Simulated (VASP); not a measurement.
# LaSi3Ir: cell size against the level of theory, part 3 of 3

How close do the usual functionals, with and without dispersion, come to the cell of LaSi3Ir? The start is a cell from a database of measured crystal structures.

VASP 6.6.1, plane waves and PAW; the level of theory is named at each step.

Still holding for the runs below: The k-mesh is coarse for a metal.

So far. Step 4 (Relaxation with PBE): It ends at 18.28 Å³/atom, +1.6 % from the start, with -0.06 GPa left. The conventional cell has a = 4.296 and c = 9.902 Å. Step 5 (Relaxation with r2SCAN): It ends at 18.14 Å³/atom, +0.8 % from the start, with -0.01 GPa left. The conventional cell has a = 4.284 and c = 9.883 Å.

## (6) Relaxation with PBEsol + D3(BJ)

This step: PBEsol with D3(BJ); plane waves and PAW (La, Si, Ir) (VASP 6.6.1).

A dispersion term adds the long-range attraction that semilocal functionals lack. D3 with Becke-Johnson damping keeps a finite attraction at short range.

The input, INCAR:

```
SYSTEM = LaSi3Ir
PREC = Accurate
ENCUT = 520
EDIFF = 1E-06
NELM = 100
ISMEAR = -1
SIGMA = 0.05
LREAL = .FALSE.
ALGO = Normal
GGA = PS
IVDW = 12
NBANDS = 22
LASPH = .TRUE.
LORBIT = 11
LWAVE = .FALSE.
LCHARG = .FALSE.
KPAR = 2
IBRION = 2
NSW = 60
ISIF = 3
EDIFFG = -0.01
```

The input, POSCAR:

```
LaSi3Ir
1.0
    0.0000000000     -4.2780000000      0.0000000000
   -4.2780000000      0.0000000000      0.0000000000
    2.1390000000     -2.1390000000     -4.9150000000
La Si Ir
1 3 1
Direct
    0.0000000000      0.0000000000      0.0000000000
    0.7615000000      0.7385000000      0.4770000000
    0.2615000000      0.2385000000      0.4770000000
    0.4112000000      0.5888000000      0.1776000000
    0.6553000000      0.3447000000      0.6894000000
```

The input, KPOINTS:

```
Automatic mesh
0
Gamma
6 6 6
0 0 0
```

The projector-augmented-wave data sets are La, Si and Ir (PBE family, release 64).

Started as:

```sh
$ mpirun -np 2 vasp_std
```

The program printed:

```text
[banner, memory and clock lines left out]
running    2 mpi-ranks, on    1 nodes
[...]
[... a notice as in an earlier step ...]

 LDA part: xc-table for (Slater+PW92), standard interpolation
 POSCAR, INCAR and KPOINTS ok, starting setup
[...]
entering main loop
       N       E                     dE             d eps       ncg     rms          rms(c)
[... 16 cycles as in an earlier step ...]
   1 F= -.39338834E+02 E0= -.39330616E+02  d E =-.393388E+02
[... from here on, the cycles between the ionic steps are left out ...]
   2 F= -.39284626E+02 E0= -.39278294E+02  d E =0.542084E-01
   3 F= -.39411881E+02 E0= -.39404238E+02  d E =-.730462E-01
   4 F= -.39411890E+02 E0= -.39404265E+02  d E =-.730561E-01
   5 F= -.39420047E+02 E0= -.39412695E+02  d E =-.815669E-02
   6 F= -.39420250E+02 E0= -.39412951E+02  d E =-.835960E-02
   7 F= -.39421325E+02 E0= -.39414179E+02  d E =-.107483E-02
   8 F= -.39421378E+02 E0= -.39414204E+02  d E =-.112824E-02
   9 F= -.39421391E+02 E0= -.39414283E+02  d E =-.131435E-04
  10 F= -.39421424E+02 E0= -.39414286E+02  d E =-.461932E-04
  11 F= -.39421424E+02 E0= -.39414285E+02  d E =-.458335E-04
  12 F= -.39421412E+02 E0= -.39414255E+02  d E =-.335232E-04
  13 F= -.39421423E+02 E0= -.39414283E+02  d E =-.449850E-04
  14 F= -.39421430E+02 E0= -.39414300E+02  d E =-.716839E-05
 trial-energy change:   -0.000007  1 .order   -0.000007   -0.000010   -0.000004
 step:   1.2708(harm=  1.2708)  dis= 0.00070  next Energy=   -39.421431 (dE=-0.754E-05)
 reached required accuracy - stopping structural energy minimisation
```

Wall time 5.2 min (2 MPI ranks of Intel Xeon Platinum 8488C (Sapphire Rapids), shared host); peak memory 0.53 GiB.

Parts of OUTCAR (step 6):

```text
 Edisp (eV)   -2.45905

 Edisp (eV)   -2.45913

  Total      -0.00108    -0.00108     0.00125     0.00000     0.00000    -0.00000
  in kB      -0.02005    -0.02005     0.02325     0.00000     0.00000    -0.00000
  external pressure =       -0.01 kB  Pullay stress =        0.00 kB

 POSITION                                       TOTAL-FORCE (eV/Angst)
 -----------------------------------------------------------------------------------
      0.00000     -4.20399     -0.00115         0.000000     -0.000000      0.006900
     -2.10199     -4.20399     -2.30370        -0.000000      0.000000     -0.000605
     -0.00000     -2.10199     -2.30370        -0.000000      0.000000     -0.000605
     -2.10199     -2.10199     -0.86497         0.000000     -0.000000     -0.004607
     -0.00000     -4.20399     -3.38440        -0.000000      0.000000     -0.001083
 -----------------------------------------------------------------------------------
    total drift:                               -0.000000      0.000000     -0.001229

  FREE ENERGIE OF THE ION-ELECTRON SYSTEM (eV)
  ---------------------------------------------------
  free  energy   TOTEN  =       -39.4214303924 eV

  energy  without entropy=      -39.4071698173  energy(sigma->0) =      -39.41430010

[... 2 parts as in an earlier step ...]

[... 2 further parts left out ...]
[key lines of the parts left out:]
E-fermi :  10.0825
```

Dispersion corrections of this kind ignore metallic screening and tend to overbind metals.

It ends at 17.19 Å³/atom, -4.4 % from the start, with 0.00 GPa left. The conventional cell has a = 4.204 and c = 9.729 Å. Against plain PBEsol, the dispersion term moves a by -1.2 % and c by -0.9 %.

## (7) The cells as a table

This step: relaxed cells at several levels; plane waves and PAW (VASP 6.6.1).

Derived from the runs above.

Lengths are those of the conventional cell; cost is the wall time of each run, as given at its step, times its ranks, without the set-up around it. Results by level, by row:

| level | volume (Å³/atom) | change from the start (%) | a (Å) | c (Å) | cost (core minutes) |
| --- | --- | --- | --- | --- | --- |
| PBEsol | 17.77 | -1.2 | 4.254 | 9.821 | 6.33 |
| LDA | 17.58 | -2.3 | 4.239 | 9.779 | 6.4 |
| PBE | 18.28 | 1.6 | 4.296 | 9.902 | 7.07 |
| r2SCAN | 18.14 | 0.8 | 4.284 | 9.883 | 22.6 |
| PBEsol + D3(BJ) | 17.19 | -4.4 | 4.204 | 9.729 | 10.4 |

## (8) Outcome

| Property | Result |
| --- | --- |
| volume, PBEsol | 17.77 Å³/atom |
| volume, LDA | 17.58 Å³/atom |
| volume, PBE | 18.28 Å³/atom |
| volume, r2SCAN | 18.14 Å³/atom |
| volume, PBEsol + D3(BJ) | 17.19 Å³/atom |

In words: For LaSi3Ir the levels give volumes between 17.19 Å³/atom (PBEsol + D3(BJ)) and 18.28 Å³/atom (PBE), a spread of 6.3 %, while the cost of the finished runs spans a factor of 3.6. Within 1 % of experiment on every length: PBEsol, LDA, PBE and r2SCAN. The nearest, r2SCAN, took 3.6 times the core time of PBEsol and lowers the largest miss from 0.57 to 0.53 %. Thermal and zero-point expansion, often some tenths of a per cent in length, bear on this order: with the measured lengths lowered by an assumed 0.4 % the nearest becomes PBEsol. The costs hold the number of ionic steps as well as the price of the functional. Adding D3(BJ) to PBEsol changes the volume by -3.3 % (a by -1.2 % and c by -0.9 %). Pairwise corrections of the D and TS kind ignore the screening in a metal, so they may overbind here. Within 0.02 Å all end in space group I4mm; the runs can't lower the symmetry of the start. The k-sampling is coarse for a metal, so the Fermi level, pressures and the shape of the cell carry errors. Spin-orbit coupling is left out. Each is a single relaxation on the plane waves of the start cell, so larger changes of volume carry a basis-set error that was not tested here.

Computed beside measured:

| quantity | measured | PBEsol | LDA | PBE | r2SCAN | PBEsol + D3(BJ) |
| --- | --- | --- | --- | --- | --- | --- |
| lattice constant a (Å) | 4.2784 | 4.254 (-0.6 %) | 4.239 (-0.9 %) | 4.296 (+0.4 %) | 4.284 (+0.1 %) | 4.204 (-1.7 %) |
| lattice constant c (Å) | 9.8308 | 9.821 (-0.1 %) | 9.779 (-0.5 %) | 9.902 (+0.7 %) | 9.883 (+0.5 %) | 9.729 (-1.0 %) |

Measured values from arxiv:1407.6680 (2014).

**Verdict.** For the lattice constant a, of the levels listed nearest comes r2SCAN (+0.1 %, good agreement) and farthest PBEsol + D3(BJ) (-1.7 %, a clear miss). For the lattice constant c, of the levels listed nearest comes PBEsol (-0.1 %, good agreement) and farthest PBEsol + D3(BJ) (-1.0 %, fair agreement). The grades are ours: good and fair within 0.7 and 1.5 % for the lattice constant a and 0.8 and 2 % for the lattice constant c. Zero-point motion and thermal expansion (measured at up to 300 K) are not in the computed lattice constants.

[Lines on the potential files, build, host, timing and source positions are cut from VASP's logs without a mark.]

[Logs are printed without paths, hosts, clocks, repeated set-up lines and the standing remarks that a program may print on its own settings, such as how far it seeks lower states.]

[Hosts, paths, dates, database ids (printed as entryN), source tags and the programs' standing remarks are cut or masked in the printed files.]

[A measured line is paired with the nearest computed mode of its activity, which favours agreement.]

[In band tables of VASP the shares of atoms and orbitals are scaled to a sum of 1 inside the atoms' spheres.]
